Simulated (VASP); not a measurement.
LaSi3Ru, 5 atoms in the cell. It takes space group I4mm (No. 107, tetragonal). The conventional cell has a = 4.265 Å, b = 4.265 Å, c = 9.964 Å, α = 90.00°, β = 90.00°, γ = 90.00°. La (site symmetry 4mm) has 12 Si at 3.12 to 3.37 Å and 5 Ru at 3.39 to 3.42 Å as nearest neighbours. Ru (site symmetry 4mm) has 5 Si at 2.37 to 2.38 Å as nearest neighbours. Si (site symmetry 2mm) is surrounded by 2 Ru at 2.38 Å and 2 Si at 2.65 Å. Si (site symmetry 4mm) is surrounded by 1 Ru at 2.37 Å and 4 Si at 2.65 Å. The cell is a database's computed one.

- Program: VASP 6.6.1
- Task: single point
- Functional: PBE
- Potentials or basis: VASP PAW PBE potentials, release 64 (La, Ru_pv, Si)
- Cutoff: 900 eV
- k mesh: 14 × 14 × 14
- Occupations: gaussian, width 0.1 eV
- Spin: no spin polarisation
- Further INCAR settings: ADDGRID = False; ALGO = Normal; EDIFF = 1e-08

Potentials or basis: VASP PAW PBE potentials, release 64 (La, Ru_pv, Si).

The run is started by

```sh
$ cat potpaw_PBE.64/La/POTCAR potpaw_PBE.64/Ru_pv/POTCAR potpaw_PBE.64/Si/POTCAR > POTCAR
$ mpirun -np 1 vasp_std > vasp.out
```

Hardware: 1 thread of Intel(R) Xeon(R) Platinum 8488C (Sapphire Rapids), with other jobs on the host.

**Question.** How long does it take, and how much memory?

**Answer.** Run time: 27 min on 1 thread of Intel(R) Xeon(R) Platinum 8488C (Sapphire Rapids), on a shared host, peak memory 1.6 GiB. Counts: scf iterations 18, k points 244.
